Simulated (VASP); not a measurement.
Write the native input for VASP 6.6.1 that does the following.

```
Task                   : single point
Functional             : PBE
Potentials or basis    : VASP PAW PBE potentials, release 64 (Os, Mo_sv)
Cutoff                 : 520 eV
k mesh                 : 3 × 3 × 3
Occupations            : methfessel-paxton, width 0.15 eV
Spin                   : no spin polarisation
Dipole correction      : no
Further INCAR settings : ALGO = Normal; EDIFF = 1e-06; NBANDS = 52
```

The structure of Mo5Os2 (a cell with a defect) lies in POSCAR:

```
Mo5Os2
1.0
    4.9244980000      0.0000000000      0.0000000000
    0.0000000000      4.9244980000      0.0000000000
    0.0000000000      0.0000000000      4.9244980000
Os Mo
2 5
Direct
    0.0017924670     -0.0018753181     -0.0046965193
    0.5017904363      0.4981382874      0.5002249976
    0.2496577316     -0.0018671954      0.5067566278
    0.5017894210      0.7459931957     -0.0112277434
    0.7539296391     -0.0018665862      0.5067649535
    0.5017902332      0.2502766779     -0.0112358661
    0.0017760186      0.4981098581      0.2477590609
```

One way to write it, as run:

INCAR

```
SYSTEM = Mo5Os2
ALGO = Normal
EDIFF = 1E-6
ENCUT = 520
GGA = PE
ISIF = 2
ISMEAR = 1
LASPH = .TRUE.
LCHARG = .FALSE.
LREAL = .FALSE.
LWAVE = .FALSE.
NBANDS = 52
NELM = 80
PREC = Accurate
SIGMA = 0.15
```

KPOINTS

```
k-points
0
G
  3 3 3
  0 0 0
```

Potentials or basis: VASP PAW PBE potentials, release 64 (Os, Mo_sv).

Run with:

```console
$ cat potpaw_PBE.64/Os/POTCAR potpaw_PBE.64/Mo_sv/POTCAR > POTCAR
$ mpirun -np 1 vasp_std > vasp.out
```

It gave:

| Quantity | Value |
| --- | --- |
| Pressure | -4.1 GPa |
| Largest force | 0.025 eV/Å |
| Band gap on the k mesh | none (metal or under the smearing width) |

Caveat: the k mesh is coarse (spacing up to 0.43 Å⁻¹), so the values aren't converged.

It took 100 s on 1 thread of Intel(R) Xeon(R) Platinum 8488C (Sapphire Rapids) (shared host), peak memory 0.27 GiB.
